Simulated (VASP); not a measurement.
# LaAl2BRu2 (P4/mmm) in VASP: notebook

Runs on LaAl2BRu2. Level: PBEsol. Tasks: single point.

All numbers are computed with VASP 6.6.1; they aren't measurements. Logs are shortened: lines on timing, memory, paths and dates and some standing lists are left out, and cuts for length are marked.

### Step 1. The cell of the first run

Symmetry: P4/mmm, No. 123, tetragonal system. Conventional cell: a = 4.175 Å, b = 4.175 Å, c = 5.614 Å, α = 90.00°, β = 90.00°, γ = 90.00°. La (site symmetry 4/mmm) has 2 B at 2.81 Å and 8 Al at 3.26 Å and 8 Ru at 3.50 Å within 3.7 Å. Al (site symmetry 4mm) has 4 Ru at 2.53 Å and 2 Al at 2.77 to 2.85 Å and 4 La at 3.26 Å and 4 B at 3.28 Å within 3.3 Å. Within 2.9 Å of B (site symmetry 4/mmm) lie 4 Ru at 2.09 Å and 2 La at 2.81 Å. Ru (site symmetry mmm) has 2 B at 2.09 Å and 4 Al at 2.53 Å within 2.8 Å.

### Step 2. Single point, PBEsol

The input, INCAR:

```
SYSTEM = LaAl2BRu2
  PREC = Accurate
  ENCUT = 520
  EDIFF = 1E-6
  ISMEAR = 1
  SIGMA = 0.05
  LREAL = .False.
  LASPH = .True.
  NELM = 60
  ALGO = Normal
  ISIF = 2
  LWAVE = .False.
  LCHARG = .True.
  GGA = PS
  LELF = .True.
  LVHAR = .True.
  NBANDS = 33
```

The input, KPOINTS:

```
Automatic mesh
0
Gamma
  6 6 4
  0 0 0
```

The input, POSCAR:

```
LaAl2BRu2
1.0
    4.1751159742      0.0000000000      0.0000000000
    0.0000000000      4.1751159742      0.0000000000
    0.0000000000      0.0000000000      5.6137238011
La Al B Ru
1 2 1 2
Direct
    0.0000000000      0.0000000000      0.5000000000
    0.5000000000      0.5000000000      0.2537000000
    0.5000000000      0.5000000000      0.7463000000
    0.0000000000      0.0000000000      0.0000000000
    0.0000000000      0.5000000000      0.0000000000
    0.5000000000      0.0000000000      0.0000000000
```

Potentials or basis: VASP PAW PBE potentials, release 64 (La, Al, B, Ru_pv).

Started as:

```bash
cat potpaw_PBE.64/La/POTCAR potpaw_PBE.64/Al/POTCAR potpaw_PBE.64/B/POTCAR potpaw_PBE.64/Ru_pv/POTCAR > POTCAR
mpirun -np 1 vasp_std > vasp.out
```

OUTCAR:

```text
SYSTEM = LaAl2BRu2
   PREC = Accurate
   ENCUT = 520
   EDIFF = 1E-6
   ISMEAR = 1
   LREAL = .False.
   LASPH = .True.
   NELM = 60
   ISIF = 2
   GGA = PS

 ion  position               nearest neighbor table
   1  0.000  0.000  0.500-   4 2.81   4 2.81   2 3.26   3 3.26   2 3.26   3 3.26   2 3.26   3 3.26
                             2 3.26   3 3.26   5 3.50   5 3.50   5 3.50   6 3.50   6 3.50   6 3.50
   2  0.500  0.500  0.254-   5 2.53   6 2.53   6 2.53   5 2.53   3 2.77   3 2.85   1 3.26   1 3.26
                             1 3.26   1 3.26
   3  0.500  0.500  0.746-   5 2.53   6 2.53   6 2.53   5 2.53   2 2.77   2 2.85   1 3.26   1 3.26
                             1 3.26   1 3.26
   4  0.000  0.000  0.000-   5 2.09   6 2.09   5 2.09   6 2.09   1 2.81   1 2.81
   5  0.000  0.500  0.000-   4 2.09   4 2.09   2 2.53   3 2.53   2 2.53   3 2.53   6 2.95   6 2.95
                             6 2.95   6 2.95   1 3.50   1 3.50   1 3.50   1 3.50
   6  0.500  0.000  0.000-   4 2.09   4 2.09   2 2.53   2 2.53   3 2.53   3 2.53   5 2.95   5 2.95
                             5 2.95   5 2.95   1 3.50   1 3.50   1 3.50   1 3.50

  LATTYP: Found a simple tetragonal cell.
 ALAT       =     4.1751159742
 C/A-ratio  =     1.3445671535

  Lattice vectors:

 A1 = (   4.1751159742,   0.0000000000,   0.0000000000)
 A2 = (   0.0000000000,   4.1751159742,   0.0000000000)
 A3 = (   0.0000000000,   0.0000000000,   5.6137238011)

Analysis of symmetry for initial positions (statically):
=====================================================================
 Subroutine PRICEL returns:
 Original cell was already a primitive cell.

 Routine SETGRP: Setting up the symmetry group for a
 simple tetragonal supercell.

 Subroutine GETGRP returns: Found 16 space group operations
 (whereof 16 operations were pure point group operations)
 out of a pool of 16 trial point group operations.

The static configuration has the point symmetry D_4h.

Analysis of symmetry for dynamics (positions and initial velocities):
=====================================================================
 Subroutine PRICEL returns:
 Original cell was already a primitive cell.

 Routine SETGRP: Setting up the symmetry group for a
 simple tetragonal supercell.

 Subroutine GETGRP returns: Found 16 space group operations
 (whereof 16 operations were pure point group operations)
 out of a pool of 16 trial point group operations.

The dynamic configuration has the point symmetry D_4h.

 Subroutine INISYM returns: Found 16 space group operations
 (whereof 16 operations are pure point group operations),
 and found     1 'primitive' translations

----------------------------------------------------------------------------------------

                                     Primitive cell

  volume of cell :      97.8562

  direct lattice vectors                    reciprocal lattice vectors
     4.175115974  0.000000000  0.000000000     0.239514305  0.000000000  0.000000000
     0.000000000  4.175115974  0.000000000     0.000000000  0.239514305  0.000000000
     0.000000000  0.000000000  5.613723801     0.000000000  0.000000000  0.178134877

  length of vectors
     4.175115974  4.175115974  5.613723801     0.239514305  0.239514305  0.178134877

  position of ions in fractional coordinates (direct lattice)
     0.000000000  0.000000000  0.500000000
     0.500000000  0.500000000  0.253700000
     0.500000000  0.500000000  0.746300000
     0.000000000  0.000000000  0.000000000
     0.000000000  0.500000000  0.000000000
     0.500000000  0.000000000  0.000000000

  ion indices of the primitive-cell ions
   primitive index   ion index
                 1           1
                 2           2
                 3           3
                 4           4
                 5           5
                 6           6

----------------------------------------------------------------------------------------

 KPOINTS: Automatic mesh

Automatic generation of k-mesh.
 Grid dimensions read from file:
 generate k-points for:    6    6    4

 Generating k-lattice:

  Cartesian coordinates                     Fractional coordinates (reciprocal lattice)
     0.039919051  0.000000000  0.000000000     0.166666667  0.000000000  0.000000000
     0.000000000  0.039919051  0.000000000     0.000000000  0.166666667  0.000000000
     0.000000000  0.000000000  0.044533719     0.000000000  0.000000000  0.250000000

  Length of vectors
     0.039919051  0.039919051  0.044533719

  Shift w.r.t. Gamma in fractional coordinates (k-lattice)
     0.000000000  0.000000000  0.000000000

 Subroutine IBZKPT returns following result:
 ===========================================

 Found     30 irreducible k-points:

 Following reciprocal coordinates:
            Coordinates               Weight
  0.000000  0.000000  0.000000      1.000000
  0.166667  0.000000  0.000000      4.000000
  0.333333  0.000000  0.000000      4.000000
  0.500000  0.000000  0.000000      2.000000
  0.166667  0.166667  0.000000      4.000000
  0.333333  0.166667  0.000000      8.000000
[... 16 lines left out ...]
  0.333333  0.000000  0.500000      4.000000
  0.500000  0.000000  0.500000      2.000000
 [... further k-points ...]
   k-points           NKPTS =     30   k-points in BZ     NKDIM =     30   number of bands    NBANDS=     33
   number of dos      NEDOS =    301   number of ions     NIONS =      6
   total plane-waves  NPLWV =  43008
   dimension x,y,z NGX =    32 NGY =   32 NGZ =   42
   dimension x,y,z NGXF=    64 NGYF=   64 NGZF=   84
   ions per type =               1   2   1   2
   NGX,Y,Z   is equivalent  to a cutoff of  12.74, 12.74, 12.44 a.u.
   NGXF,Y,Z  is equivalent  to a cutoff of  25.48, 25.48, 24.88 a.u.
 SYSTEM =  LaAl2BRu2
   PREC   = accura    normal or accurate (medium, high low for compatibility)
   ISTART =      0    job   : 0-new  1-cont  2-samecut
   ICHARG =      2    charge: 1-file 2-atom 10-const
   ISPIN  =      1    spin polarized calculation?
   LNONCOLLINEAR =      F non collinear calculations
   LSORBIT =      F    spin-orbit coupling
   LASPH  =      T    aspherical Exc in radial PAW
   ENCUT  =  520.0 eV  38.22 Ry    6.18 a.u.   7.76  7.76 10.44*2*pi/ulx,y,z
   NELM   =     60;   NELMIN=  2; NELMDL= -5     # of ELM steps
   EDIFF  = 0.1E-05   stopping-criterion for ELM
   LREAL  =      F    real-space projection
[... 7 lines left out ...]
   TEBEG  =    0.0;   TEEND  =   0.0 temperature during run
   PSTRESS=    0.0 pullay stress
   NELECT =      48.0000    total number of electrons
   NUPDOWN=      -1.0000    fix difference up-down
   EMIN   =  10.00;   EMAX   =-10.00  energy-range for DOS
   EFERMI =   0.00;   METHOD = LEGACY
   ISMEAR =     1;   SIGMA  =   0.05  broadening in eV -4-tet -1-fermi 0-gaus
   EFERMI_NEDOS =   21; number of points for ismear=-14 and -15
   IALGO  =     38    algorithm
   IMIX   =      4    mixing-type and parameters
     AMIX     =   0.40;   BMIX     =  1.00
     AMIX_MAG =   1.60;   BMIX_MAG =  1.00
  volume/ion in A,a.u.               =      16.31       110.06
  Fermi-wavevector in a.u.,A,eV,Ry     =   1.291098  2.439821 22.680014  1.666934
  Thomas-Fermi vector in A             =   2.422889
   LORBIT       =      0    0 simple, 1 ext, 2 COOP (PROOUT), +10 PAW based schemes
   GGA     = PS    functional components
   LHFCALC =     F    Hartree Fock is set to
   AEXX    =    0.0000 exact exchange contribution
   IVDW    =     0    specifies the selected vdW correction
   LEPSILON=     F    determine dielectric tensor
   LRPA    =     F    only Hartree local field effects (RPA)
 non-spin polarized calculation
 Methfessel and Paxton  Order N= 1 SIGMA  =   0.05
  energy-cutoff  :      520.00
  volume of cell :       97.86
 maximum number of plane-waves:      2664
 NGX is ok and might be reduce to    32
   NGX = 15   NGY = 15   NGZ = 21

 number of electron      47.9999988 magnetization

 Free energy of the ion-electron system (eV)
  ---------------------------------------------------
  ext. energy  EPLUGINS =         0.00000000
  ---------------------------------------------------
  free energy    TOTEN  =       -44.57745125 eV

  energy without entropy =      -44.57769564  energy(sigma->0) =      -44.57753272

 E-fermi :   9.1801     XC(G=0): -11.5387

 val. band max:        9.1670531399   @ k =   0.1667   0.1667   0.5000
 cond. band min:       9.1850307596   @ k =   0.5000   0.1667   0.0000
 fundamental gap:      0.0179776196
 Fermi energy:         9.1800544304

 k-point     1 :       0.0000    0.0000    0.0000
  band No.  band energies     occupation
      1     -33.3546      2.00000
      2     -33.3546      2.00000
      3     -33.0819      2.00000
      4     -33.0819      2.00000
      5     -32.9183      2.00000
      6     -32.8694      2.00000
[... 25 lines left out ...]
     32      12.2351      0.00000
     33      12.2353      0.00000

 k-point     2 :       0.1667    0.0000    0.0000
  band No.  band energies     occupation
      1     -33.3437      2.00000
      2     -33.3437      2.00000
      3     -33.0942      2.00000
      4     -33.0931      2.00000
      5     -32.9149      2.00000
      6     -32.8725      2.00000
[... 25 lines left out ...]
     32      12.1292      0.00000
     33      12.2911      0.00000
[... 754 lines left out ...]
     32      12.0417      0.00000
     33      12.0509      0.00000

 k-point    24 :       0.5000    0.0000    0.5000
  band No.  band energies     occupation
      1     -33.3026      2.00000
      2     -33.3017      2.00000
      3     -33.1401      2.00000
      4     -33.1351      2.00000
      5     -32.8934      2.00000
      6     -32.8934      2.00000
[... 25 lines left out ...]
     32      12.0281      0.00000
     33      12.0729      0.00000

 [... further k-points ...]

------------------------ aborting loop because EDIFF is reached ----------------------------------------

  FORCE on cell =-STRESS in cart. coord.  units (eV):
  Direction    XX          YY          ZZ          XY          YZ          ZX
  --------------------------------------------------------------------------------------
  -------------------------------------------------------------------------------------
  Total        0.9072630      0.9072630      0.3768737      0.0000000      0.0000000      0.0000000
  in kB       14.8544176     14.8544176      6.1704705      0.0000000      0.0000000      0.0000000
  external PRESSURE =      11.9597686 kB  Pullay stress =       0.0000000 kB

 VOLUME and BASIS-vectors are now :
 -----------------------------------------------------------------------------
  energy-cutoff  :      520.00
  volume of cell :       97.86
      direct lattice vectors                 reciprocal lattice vectors
     4.175115974  0.000000000  0.000000000     0.239514305  0.000000000  0.000000000
     0.000000000  4.175115974  0.000000000     0.000000000  0.239514305  0.000000000
     0.000000000  0.000000000  5.613723801     0.000000000  0.000000000  0.178134877

 POSITION                                       TOTAL-FORCE (eV/Angst)
 -----------------------------------------------------------------------------------
      0.00000      0.00000      2.80686         0.000000      0.000000      0.000000
      2.08756      2.08756      1.42420         0.000000     -0.000000      0.085943
      2.08756      2.08756      4.18952         0.000000      0.000000     -0.085943
      0.00000      0.00000      0.00000         0.000000      0.000000      0.000000
      0.00000      2.08756      0.00000         0.000000      0.000000      0.000000
      2.08756      0.00000      0.00000         0.000000      0.000000      0.000000
 -----------------------------------------------------------------------------------
    total drift:                                0.000000      0.000000     -0.000000

  FREE ENERGIE OF THE ION-ELECTRON SYSTEM (eV)
  ---------------------------------------------------
  free  energy   TOTEN  =       -44.5774512535 eV

  energy  without entropy=      -44.5776956388  energy(sigma->0) =      -44.57753272
```

Wall time 1.7 min (1 thread of Intel Xeon Platinum 8259CL at 2.50GHz (Skylake/Cascade Lake), shared host); peak memory 0.28 GiB.

What came out:

```yaml
Free_energy: -44.5775 eV
Pressure: 1.2 GPa
Largest_force: 0.086 eV/Å
Band_gap_on_the_k_mesh: zero (bands 24 and 25 overlap by 0.41 eV)
```

Forces in eV/Å, atoms in the order of the input:
```
La   0.000  0.000  0.000
Al   0.000  0.000  0.086
Al   0.000  0.000 -0.086
B    0.000  0.000  0.000
Ru   0.000  0.000  0.000
Ru   0.000  0.000  0.000
```

Stress tensor (GPa, compression positive):
```
1.49 0.00 0.00
0.00 1.49 0.00
0.00 0.00 0.62
```

Caveat: the PAW data sets were made with another functional, which shifts forces and pressure a little; spin-orbit coupling is left out, which moves the levels of the heavy elements.

### Step 3. Single point, PBEsol

This run uses another cell than the first one, of 16.73 Å³/atom.

The input, INCAR:

```
PREC = Accurate ; ENCUT = 520
EDIFF = 1E-6 ; ISMEAR = 1
SIGMA = 0.05 ; LREAL = F
LASPH = T ; NELM = 80
ALGO = Normal ; ISIF = 2
LWAVE = F ; LCHARG = F
GGA = PS ; NBANDS = 33
```

The input, KPOINTS:

```
regular mesh
0
Gamma
  6 6 4
```

Edit POSCAR of step 2 so:

```diff
@@ -2,5 +2,5 @@
 1.0
-    4.1751159742      0.0000000000      0.0000000000
-    0.0000000000      4.1751159742      0.0000000000
-    0.0000000000      0.0000000000      5.6137238011
+    4.2105000000      0.0000000000      0.0000000000
+    0.0000000000      4.2105000000      0.0000000000
+    0.0000000000      0.0000000000      5.6613000000
 La Al B Ru
```

Potentials or basis: VASP PAW PBE potentials, release 64 (La, Al, B, Ru_pv).

Started as:

```bash
cat potpaw_PBE.64/La/POTCAR potpaw_PBE.64/Al/POTCAR potpaw_PBE.64/B/POTCAR potpaw_PBE.64/Ru_pv/POTCAR > POTCAR
mpirun -np 1 vasp_std > vasp.out
```

OUTCAR:

```text
PREC = Accurate
   ENCUT = 520
   EDIFF = 1E-6
   ISMEAR = 1
   LREAL = F
   LASPH = T
   NELM = 80
   ISIF = 2
   GGA = PS

 ion  position               nearest neighbor table
   1  0.000  0.000  0.500-   4 2.83   4 2.83   2 3.29   3 3.29   2 3.29   3 3.29   2 3.29   3 3.29
                             2 3.29   3 3.29
   2  0.500  0.500  0.254-   5 2.55   6 2.55   6 2.55   5 2.55   3 2.79   3 2.87   1 3.29   1 3.29
                             1 3.29   1 3.29
   3  0.500  0.500  0.746-   5 2.55   6 2.55   6 2.55   5 2.55   2 2.79   2 2.87   1 3.29   1 3.29
                             1 3.29   1 3.29
[... 1078 lines left out ...]
  Total       -1.7083849     -1.7083849     -1.5815597      0.0000000     -0.0000000     -0.0000000
  in kB      -27.2717370    -27.2717370    -25.2471673      0.0000000     -0.0000000     -0.0000000
  external PRESSURE =     -26.5968805 kB  Pullay stress =       0.0000000 kB

 VOLUME and BASIS-vectors are now :
 -----------------------------------------------------------------------------
  energy-cutoff  :      520.00
  volume of cell :      100.37
      direct lattice vectors                 reciprocal lattice vectors
     4.210500000  0.000000000  0.000000000     0.237501484  0.000000000  0.000000000
     0.000000000  4.210500000  0.000000000     0.000000000  0.237501484  0.000000000
     0.000000000  0.000000000  5.661300000     0.000000000  0.000000000  0.176637875

 POSITION                                       TOTAL-FORCE (eV/Angst)
 -----------------------------------------------------------------------------------
      0.00000      0.00000      2.83065         0.000000      0.000000      0.000000
      2.10525      2.10525      1.43627         0.000000     -0.000000     -0.075768
      2.10525      2.10525      4.22503         0.000000      0.000000      0.075768
      0.00000      0.00000      0.00000         0.000000      0.000000      0.000000
      0.00000      2.10525      0.00000         0.000000      0.000000      0.000000
      2.10525      0.00000      0.00000         0.000000      0.000000      0.000000
 -----------------------------------------------------------------------------------
    total drift:                                0.000000      0.000000     -0.000000

  FREE ENERGIE OF THE ION-ELECTRON SYSTEM (eV)
  ---------------------------------------------------
  free  energy   TOTEN  =       -44.5659657878 eV

  energy  without entropy=      -44.5657005731  energy(sigma->0) =      -44.56587738
```

Run time: 97 s. Hardware: 1 thread of Intel Xeon Platinum 8259CL at 2.50GHz (Skylake/Cascade Lake), shared host; peak memory 0.28 GiB.

What came out:

| Item | Value |
| --- | --- |
| Free energy | -44.5660 eV |
| Pressure | -2.7 GPa |
| Largest force | 0.076 eV/Å |
| Band gap on the k mesh | zero (bands 24 and 25 overlap by 0.39 eV) |

Forces in eV/Å, atoms in the order of the input:
```
La   0.000  0.000  0.000
Al   0.000  0.000 -0.076
Al   0.000  0.000  0.076
B    0.000  0.000  0.000
Ru   0.000  0.000  0.000
Ru   0.000  0.000  0.000
```

Stress tensor (GPa, compression positive):
```
-2.73  0.00  0.00
 0.00 -2.73  0.00
 0.00  0.00 -2.52
```

Levels at points of the mesh, in eV from the Fermi level:
```
           k point  band 22  band 23  band 24  band 25  band 26  band 27
(0.00, 0.00, 0.00)    -0.84    -0.84    -0.44     1.02     1.07     1.54
(0.50, 0.00, 0.00)    -1.74    -0.59     0.08     0.31     0.78     1.42
(0.50, 0.50, 0.00)    -1.04    -1.04    -0.69    -0.30     1.56     1.56
(0.00, 0.00, 0.50)    -0.79    -0.79    -0.36    -0.28     1.07     2.22
(0.50, 0.00, 0.50)    -1.60    -1.42    -1.36     1.08     1.72     2.06
(0.50, 0.50, 0.50)    -0.70    -0.31    -0.10    -0.10     1.47     1.47
```

Caveat: the PAW data sets were made with another functional, which shifts forces and pressure a little; spin-orbit coupling is left out, which moves the levels of the heavy elements.

(Continued in part 2 of 3.)
